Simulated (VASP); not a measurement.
# TiTeSe (P3m1) in VASP: a series of runs

TiTeSe is run at these levels: PBEsol; tasks: single point.

Everything below comes from runs of VASP 6.6.1. Logs are shortened: lines on timing, memory, paths and dates and some standing lists are left out, and cuts for length are marked.

**1. The cell of the first run**

It takes space group P3m1 (No. 156, trigonal). The conventional cell has a = 3.734 Å, b = 3.734 Å, c = 6.722 Å, α = 90.00°, β = 90.00°, γ = 120.00°. Ti (site symmetry 3m) has 3 Se at 2.57 Å and 3 Te at 2.83 Å within 3.4 Å. Te (site symmetry 3m) has 3 Ti at 2.83 Å and 6 Te at 3.73 Å and 3 Se at 3.89 Å within 3.9 Å. Within 3.4 Å of Se (site symmetry 3m) lie 3 Ti at 2.57 Å.

**2. Single point, PBEsol**

INCAR

```
  PREC = Accurate
  ENCUT = 500
  EDIFF = 1E-6
  ISMEAR = -1
  SIGMA = 0.1
  LREAL = F
  LASPH = T
  NELM = 120
  ALGO = Normal
  ISIF = 2
  LWAVE = F
  LCHARG = F
  GGA = PS
  NBANDS = 19
  GGA_COMPAT = F
```

KPOINTS

```
regular mesh
0
Gamma
  6 6 4
```

POSCAR

```
TiTeSe
1.0
    3.7336220875      0.0000000000      0.0000000000
   -1.8668110437      3.2334111056      0.0000000000
    0.0000000000      0.0000000000      6.7220603677
Ti Te Se
1 1 1
Direct
    0.0000000000      0.0000000000      0.9787150000
    0.6666666667      0.3333333333      0.2516680000
    0.3333333333      0.6666666667      0.7696180000
```

Potentials or basis: VASP PAW PBE potentials, release 64 (Ti_sv, Te, Se).

Started as:

```bash
$ cat potpaw_PBE.64/Ti_sv/POTCAR potpaw_PBE.64/Te/POTCAR potpaw_PBE.64/Se/POTCAR > POTCAR
$ mpirun -np 1 vasp_std > vasp.out
```

OUTCAR:

```text
PREC = Accurate
   ENCUT = 500
   EDIFF = 1E-6
   ISMEAR = -1
   LREAL = F
   LASPH = T
   NELM = 120
   ISIF = 2
   GGA = PS

 ion  position               nearest neighbor table
   1  0.000  0.000  0.979-   3 2.57   3 2.57   3 2.57   2 2.83   2 2.83   2 2.83
   2  0.667  0.333  0.252-   1 2.83   1 2.83   1 2.83
   3  0.333  0.667  0.770-   1 2.57   1 2.57   1 2.57

  LATTYP: Found a hexagonal cell.
 ALAT       =     3.7336220875
 C/A-ratio  =     1.8004126315

  Lattice vectors:

 A1 = (   3.7336220875,   0.0000000000,   0.0000000000)
 A2 = (  -1.8668110437,   3.2334111056,   0.0000000000)
 A3 = (   0.0000000000,   0.0000000000,   6.7220603677)

Analysis of symmetry for initial positions (statically):
=====================================================================
 Subroutine PRICEL returns:
 Original cell was already a primitive cell.

 Routine SETGRP: Setting up the symmetry group for a
 hexagonal supercell.

 Subroutine GETGRP returns: Found  6 space group operations
 (whereof  6 operations were pure point group operations)
 out of a pool of 24 trial point group operations.

The static configuration has the point symmetry C_3v.

Analysis of symmetry for dynamics (positions and initial velocities):
=====================================================================
 Subroutine PRICEL returns:
 Original cell was already a primitive cell.

 Routine SETGRP: Setting up the symmetry group for a
 hexagonal supercell.

 Subroutine GETGRP returns: Found  6 space group operations
 (whereof  6 operations were pure point group operations)
 out of a pool of 24 trial point group operations.

The dynamic configuration has the point symmetry C_3v.

 Subroutine INISYM returns: Found  6 space group operations
 (whereof  6 operations are pure point group operations),
 and found     1 'primitive' translations

----------------------------------------------------------------------------------------

                                     Primitive cell

  volume of cell :      81.1510

  direct lattice vectors                    reciprocal lattice vectors
     3.733622088  0.000000000  0.000000000     0.267836427  0.154635456  0.000000000
    -1.866811044  3.233411106  0.000000000     0.000000000  0.309270912  0.000000000
     0.000000000  0.000000000  6.722060368     0.000000000  0.000000000  0.148763912

  length of vectors
     3.733622088  3.733621680  6.722060368     0.309270878  0.309270912  0.148763912

  position of ions in fractional coordinates (direct lattice)
     0.000000000  0.000000000  0.978715000
     0.666666667  0.333333333  0.251668000
     0.333333333  0.666666667  0.769618000

  ion indices of the primitive-cell ions
   primitive index   ion index
                 1           1
                 2           2
                 3           3

----------------------------------------------------------------------------------------

 KPOINTS: regular mesh

Automatic generation of k-mesh.
 Grid dimensions read from file:
 generate k-points for:    6    6    4

 Generating k-lattice:

  Cartesian coordinates                     Fractional coordinates (reciprocal lattice)
     0.044639405  0.025772576  0.000000000     0.166666667  0.000000000  0.000000000
     0.000000000  0.051545152  0.000000000     0.000000000  0.166666667  0.000000000
     0.000000000  0.000000000  0.037190978     0.000000000  0.000000000  0.250000000

  Length of vectors
     0.051545146  0.051545152  0.037190978

  Shift w.r.t. Gamma in fractional coordinates (k-lattice)
     0.000000000  0.000000000  0.000000000

 Subroutine IBZKPT returns following result:
 ===========================================

 Found     24 irreducible k-points:

 Following reciprocal coordinates:
            Coordinates               Weight
  0.000000  0.000000  0.000000      1.000000
  0.166667  0.000000  0.000000      6.000000
  0.333333  0.000000  0.000000      6.000000
  0.500000  0.000000  0.000000      3.000000
  0.166667  0.166667  0.000000      6.000000
  0.333333  0.166667  0.000000     12.000000
[... 16 lines left out ...]
  0.333333  0.166667  0.500000     12.000000
  0.333333  0.333333  0.500000      2.000000
   k-points           NKPTS =     24   k-points in BZ     NKDIM =     24   number of bands    NBANDS=     19
   number of dos      NEDOS =    301   number of ions     NIONS =      3
   total plane-waves  NPLWV =  39200
   dimension x,y,z NGX =    28 NGY =   28 NGZ =   50
   dimension x,y,z NGXF=    56 NGYF=   56 NGZF=  100
   ions per type =               1   1   1
   NGX,Y,Z   is equivalent  to a cutoff of  12.47, 12.47, 12.37 a.u.
   NGXF,Y,Z  is equivalent  to a cutoff of  24.93, 24.93, 24.73 a.u.
 SYSTEM =  unknown system
   PREC   = accura    normal or accurate (medium, high low for compatibility)
   ISTART =      0    job   : 0-new  1-cont  2-samecut
   ICHARG =      2    charge: 1-file 2-atom 10-const
   ISPIN  =      1    spin polarized calculation?
   LNONCOLLINEAR =      F non collinear calculations
   LSORBIT =      F    spin-orbit coupling
   LASPH  =      T    aspherical Exc in radial PAW
   ENCUT  =  500.0 eV  36.75 Ry    6.06 a.u.   6.81  6.81 12.26*2*pi/ulx,y,z
   NELM   =    120;   NELMIN=  2; NELMDL= -5     # of ELM steps
   EDIFF  = 0.1E-05   stopping-criterion for ELM
   LREAL  =      F    real-space projection
   EDIFFG = 0.1E-04   stopping-criterion for IOM
   NSW    =      0    number of steps for IOM
   IBRION =     -1    ionic relax: 0-MD 1-quasi-New 2-CG
   NFREE  =      0    steps in history (QN), initial steepest desc. (CG)
   ISIF   =      2    stress and relaxation
   ISYM   =      2    0-nonsym 1-usesym 2-fastsym
   POTIM  = 0.5000    time-step for ionic-motion
   TEBEG  =    0.0;   TEEND  =   0.0 temperature during run
   PSTRESS=    0.0 pullay stress
   NELECT =      24.0000    total number of electrons
   NUPDOWN=      -1.0000    fix difference up-down
   EMIN   =  10.00;   EMAX   =-10.00  energy-range for DOS
   EFERMI =   0.00;   METHOD = LEGACY
   ISMEAR =    -1;   SIGMA  =   0.10  broadening in eV -4-tet -1-fermi 0-gaus
   EFERMI_NEDOS =   21; number of points for ismear=-14 and -15
   IALGO  =     38    algorithm
   IMIX   =      4    mixing-type and parameters
     AMIX     =   0.40;   BMIX     =  1.00
     AMIX_MAG =   1.60;   BMIX_MAG =  1.00
  volume/ion in A,a.u.               =      27.05       182.54
  Fermi-wavevector in a.u.,A,eV,Ry     =   1.090722  2.061165 16.186500  1.189674
  Thomas-Fermi vector in A             =   2.226952
   LORBIT       =      0    0 simple, 1 ext, 2 COOP (PROOUT), +10 PAW based schemes
   GGA     = PS    functional components
   LHFCALC =     F    Hartree Fock is set to
   AEXX    =    0.0000 exact exchange contribution
   IVDW    =     0    specifies the selected vdW correction
   LEPSILON=     F    determine dielectric tensor
   LRPA    =     F    only Hartree local field effects (RPA)
 non-spin polarized calculation
  energy-cutoff  :      500.00
  volume of cell :       81.15
 maximum number of plane-waves:      2078
 NGX is ok and might be reduce to    28
   NGX = 13   NGY = 13   NGZ = 25

 number of electron      23.9999998 magnetization

 Free energy of the ion-electron system (eV)
  ---------------------------------------------------
  ext. energy  EPLUGINS =         0.00000000
  ---------------------------------------------------
  free energy    TOTEN  =       -18.40609806 eV

  energy without entropy =      -18.36652121  energy(sigma->0) =      -18.38630964

 E-fermi :   4.6541     XC(G=0):  -9.4817

 val. band max:        4.6370593380   @ k =   0.5000   0.0000   0.5000
 cond. band min:       4.7227696225   @ k =   0.5000   0.0000   0.2500
 fundamental gap:      0.0857102844
 Fermi energy:         4.6540756556

 k-point     1 :       0.0000    0.0000    0.0000
  band No.  band energies     occupation
      1     -52.7871      2.00000
      2     -29.1216      2.00000
      3     -29.1216      2.00000
      4     -29.0884      2.00000
      5      -8.5887      2.00000
      6      -6.6935      2.00000
[... 11 lines left out ...]
     18       9.0247      0.00000
     19      10.5297      0.00000

 k-point     2 :       0.1667    0.0000    0.0000
  band No.  band energies     occupation
      1     -52.7862      2.00000
      2     -29.1338      2.00000
      3     -29.1244      2.00000
      4     -29.0858      2.00000
      5      -8.3971      2.00000
      6      -6.4931      2.00000
[... 11 lines left out ...]
     18      10.2083      0.00000
     19      11.3984      0.00000

 k-point     3 :       0.3333    0.0000    0.0000
  band No.  band energies     occupation
      1     -52.7844      2.00000
      2     -29.1581      2.00000
      3     -29.1300      2.00000
      4     -29.0807      2.00000
      5      -7.9884      2.00000
      6      -5.9779      2.00000
[... 11 lines left out ...]
     18      10.2668      0.00000
     19      10.7113      0.00000

 k-point     4 :       0.5000    0.0000    0.0000
  band No.  band energies     occupation
      1     -52.7835      2.00000
      2     -29.1702      2.00000
      3     -29.1328      2.00000
      4     -29.0782      2.00000
      5      -7.7706      2.00000
      6      -5.6192      2.00000
[... 11 lines left out ...]
     18       9.9774      0.00000
     19      10.2853      0.00000

 k-point     5 :       0.1667    0.1667    0.0000
  band No.  band energies     occupation
      1     -52.7849      2.00000
      2     -29.1498      2.00000
      3     -29.1309      2.00000
      4     -29.0820      2.00000
      5      -8.0956      2.00000
      6      -6.1270      2.00000
[... 11 lines left out ...]
     18      11.1326      0.00000
     19      11.6002      0.00000
[... 334 lines left out ...]
      2     -29.1702      2.00000
      3     -29.1328      2.00000
      4     -29.0782      2.00000
      5      -7.7686      2.00000
      6      -5.6101      2.00000
[... 11 lines left out ...]
     18       9.0039      0.00000
     19       9.6451      0.00000

 k-point    22 :       0.1667    0.1667    0.5000
  band No.  band energies     occupation
      1     -52.7849      2.00000
      2     -29.1497      2.00000
      3     -29.1309      2.00000
      4     -29.0820      2.00000
      5      -8.0650      2.00000
      6      -6.1961      2.00000
[... 11 lines left out ...]
     18      11.3241      0.00000
     19      11.6060      0.00000

 k-point    23 :       0.3333    0.1667    0.5000
  band No.  band energies     occupation
      1     -52.7835      2.00000
      2     -29.1639      2.00000
      3     -29.1391      2.00000
      4     -29.0782      2.00000
      5      -7.7731      2.00000
      6      -5.6313      2.00000
[... 11 lines left out ...]
     18       9.9276      0.00000
     19      10.7115      0.00000

 k-point    24 :       0.3333    0.3333    0.5000
  band No.  band energies     occupation
      1     -52.7831      2.00000
      2     -29.1571      2.00000
      3     -29.1533      2.00000
      4     -29.0769      2.00000
      5      -7.6760      2.00000
      6      -5.4130      2.00000
[... 11 lines left out ...]
     18      10.6086      0.00000
     19      10.7774      0.00000

------------------------ aborting loop because EDIFF is reached ----------------------------------------

  FORCE on cell =-STRESS in cart. coord.  units (eV):
  Direction    XX          YY          ZZ          XY          YZ          ZX
  --------------------------------------------------------------------------------------
  -------------------------------------------------------------------------------------
  Total       -2.7420579     -2.7420571     -1.7597431     -0.0000000      0.0000000     -0.0000000
  in kB      -54.1369160    -54.1369002    -34.7429081     -0.0000000      0.0000000     -0.0000000
  external PRESSURE =     -47.6722415 kB  Pullay stress =       0.0000000 kB

 VOLUME and BASIS-vectors are now :
 -----------------------------------------------------------------------------
  energy-cutoff  :      500.00
  volume of cell :       81.15
      direct lattice vectors                 reciprocal lattice vectors
     3.733622088  0.000000000  0.000000000     0.267836427  0.154635456  0.000000000
    -1.866811044  3.233411106  0.000000000     0.000000000  0.309270912  0.000000000
     0.000000000  0.000000000  6.722060368     0.000000000  0.000000000  0.148763912

 POSITION                                       TOTAL-FORCE (eV/Angst)
 -----------------------------------------------------------------------------------
      0.00000      0.00000      6.57898        -0.000000     -0.000000     -0.103362
      1.86681      1.07780      1.69173         0.000000     -0.000000     -0.315218
     -0.00000      2.15561      5.17342        -0.000000      0.000000      0.418580
 -----------------------------------------------------------------------------------
    total drift:                               -0.000000      0.000001     -0.000646

  FREE ENERGIE OF THE ION-ELECTRON SYSTEM (eV)
  ---------------------------------------------------
  free  energy   TOTEN  =       -18.4060980637 eV

  energy  without entropy=      -18.3665212140  energy(sigma->0) =      -18.38630964
```

Wall time 36 s (1 thread of Intel Xeon 8481C, shared host); peak memory 0.21 GiB.

Results:

```
Free energy            : -18.4061 eV
Pressure               : -4.8 GPa
Largest force          : 0.419 eV/Å
Band gap on the k mesh : zero (bands 12 and 13 overlap by 0.38 eV)
```

Forces on the atoms (eV/Å):
```
Ti   0.000  0.000 -0.103
Te   0.000  0.000 -0.315
Se   0.000  0.000  0.419
```

Caveat: the cell stands under tension; the PAW data sets were made with another functional, which shifts forces and pressure a little; spin-orbit coupling is left out, which moves the levels of the heavy elements; this functional lacks dispersion, which binds layers or chains, so the pressure and a relaxed spacing across them are unreliable.

**3. Single point, PBEsol**

This run uses another cell than the first one, of 28.09 Å³/atom.

INCAR

```
SYSTEM = TiTeSe
PREC = Accurate ; ENCUT = 500
EDIFF = 1E-6 ; ISMEAR = -1
SIGMA = 0.1 ; LREAL = .FALSE.
LASPH = .TRUE. ; NELM = 120
ALGO = Normal ; ISIF = 2
LWAVE = .FALSE. ; LCHARG = .TRUE.
GGA = PS ; LELF = .TRUE.
LVHAR = .TRUE. ; NBANDS = 19
GGA_COMPAT = .FALSE.
```

KPOINTS

```
regular mesh
0
G
  6 6 4
  0 0 0
```

POSCAR

```
TiTeSe
1.0
    3.7808881443      0.0000000000      0.0000000000
   -1.8904440721      3.2743447055      0.0000000000
    0.0000000000      0.0000000000      6.8071587733
Ti Te Se
1 1 1
Direct
    0.0000000000      0.0000000000      0.9787150000
    0.6666666667      0.3333333333      0.2516680000
    0.3333333333      0.6666666667      0.7696180000
```

Potentials or basis: VASP PAW PBE potentials, release 64 (Ti_sv, Te, Se).

Started as:

```bash
$ cat potpaw_PBE.64/Ti_sv/POTCAR potpaw_PBE.64/Te/POTCAR potpaw_PBE.64/Se/POTCAR > POTCAR
$ mpirun -np 1 vasp_std > vasp.out
```

Wall time 79 s (1 thread of Intel Xeon 8481C, shared host); peak memory 0.21 GiB.

It converged, with:

| Quantity | Value |
| --- | --- |
| Free energy | -18.2960 eV |
| Pressure | -6.5 GPa |
| Largest force | 0.721 eV/Å |
| Band gap on the k mesh | zero (bands 12 and 13 overlap by 0.34 eV) |

Forces on the atoms (eV/Å):
```
Ti   0.000  0.000 -0.107
Te   0.000  0.000 -0.614
Se   0.000  0.000  0.721
```

Stress tensor (GPa, compression positive):
```
-7.18  0.00  0.00
 0.00 -7.18  0.00
 0.00  0.00 -5.27
```

Levels at points of the mesh, in eV from the Fermi level:
```tsv
k point	band 8	band 9	band 10	band 11	band 12	band 13	band 14	band 15	band 16	band 17
(0.00, 0.00, 0.00)	-2.17	-2.17	-0.46	0.34	0.34	0.77	0.77	0.79	3.02	3.02
(0.50, 0.00, 0.00)	-3.61	-2.53	-2.23	-2.03	-0.89	0.11	1.02	1.27	2.56	2.97
(0.00, 0.00, 0.50)	-2.16	-2.15	-2.15	0.34	0.34	0.67	0.67	0.97	3.16	3.16
(0.50, 0.00, 0.50)	-4.00	-2.34	-2.28	-1.38	-0.75	0.00	1.02	1.25	2.70	3.00
```

Caveat: the cell stands under tension; the PAW data sets were made with another functional, which shifts forces and pressure a little; spin-orbit coupling is left out, which moves the levels of the heavy elements; this functional lacks dispersion, which binds layers or chains, so the pressure and a relaxed spacing across them are unreliable.

The gap in the log of VASP goes by the Fermi energy; the results here count the filled bands.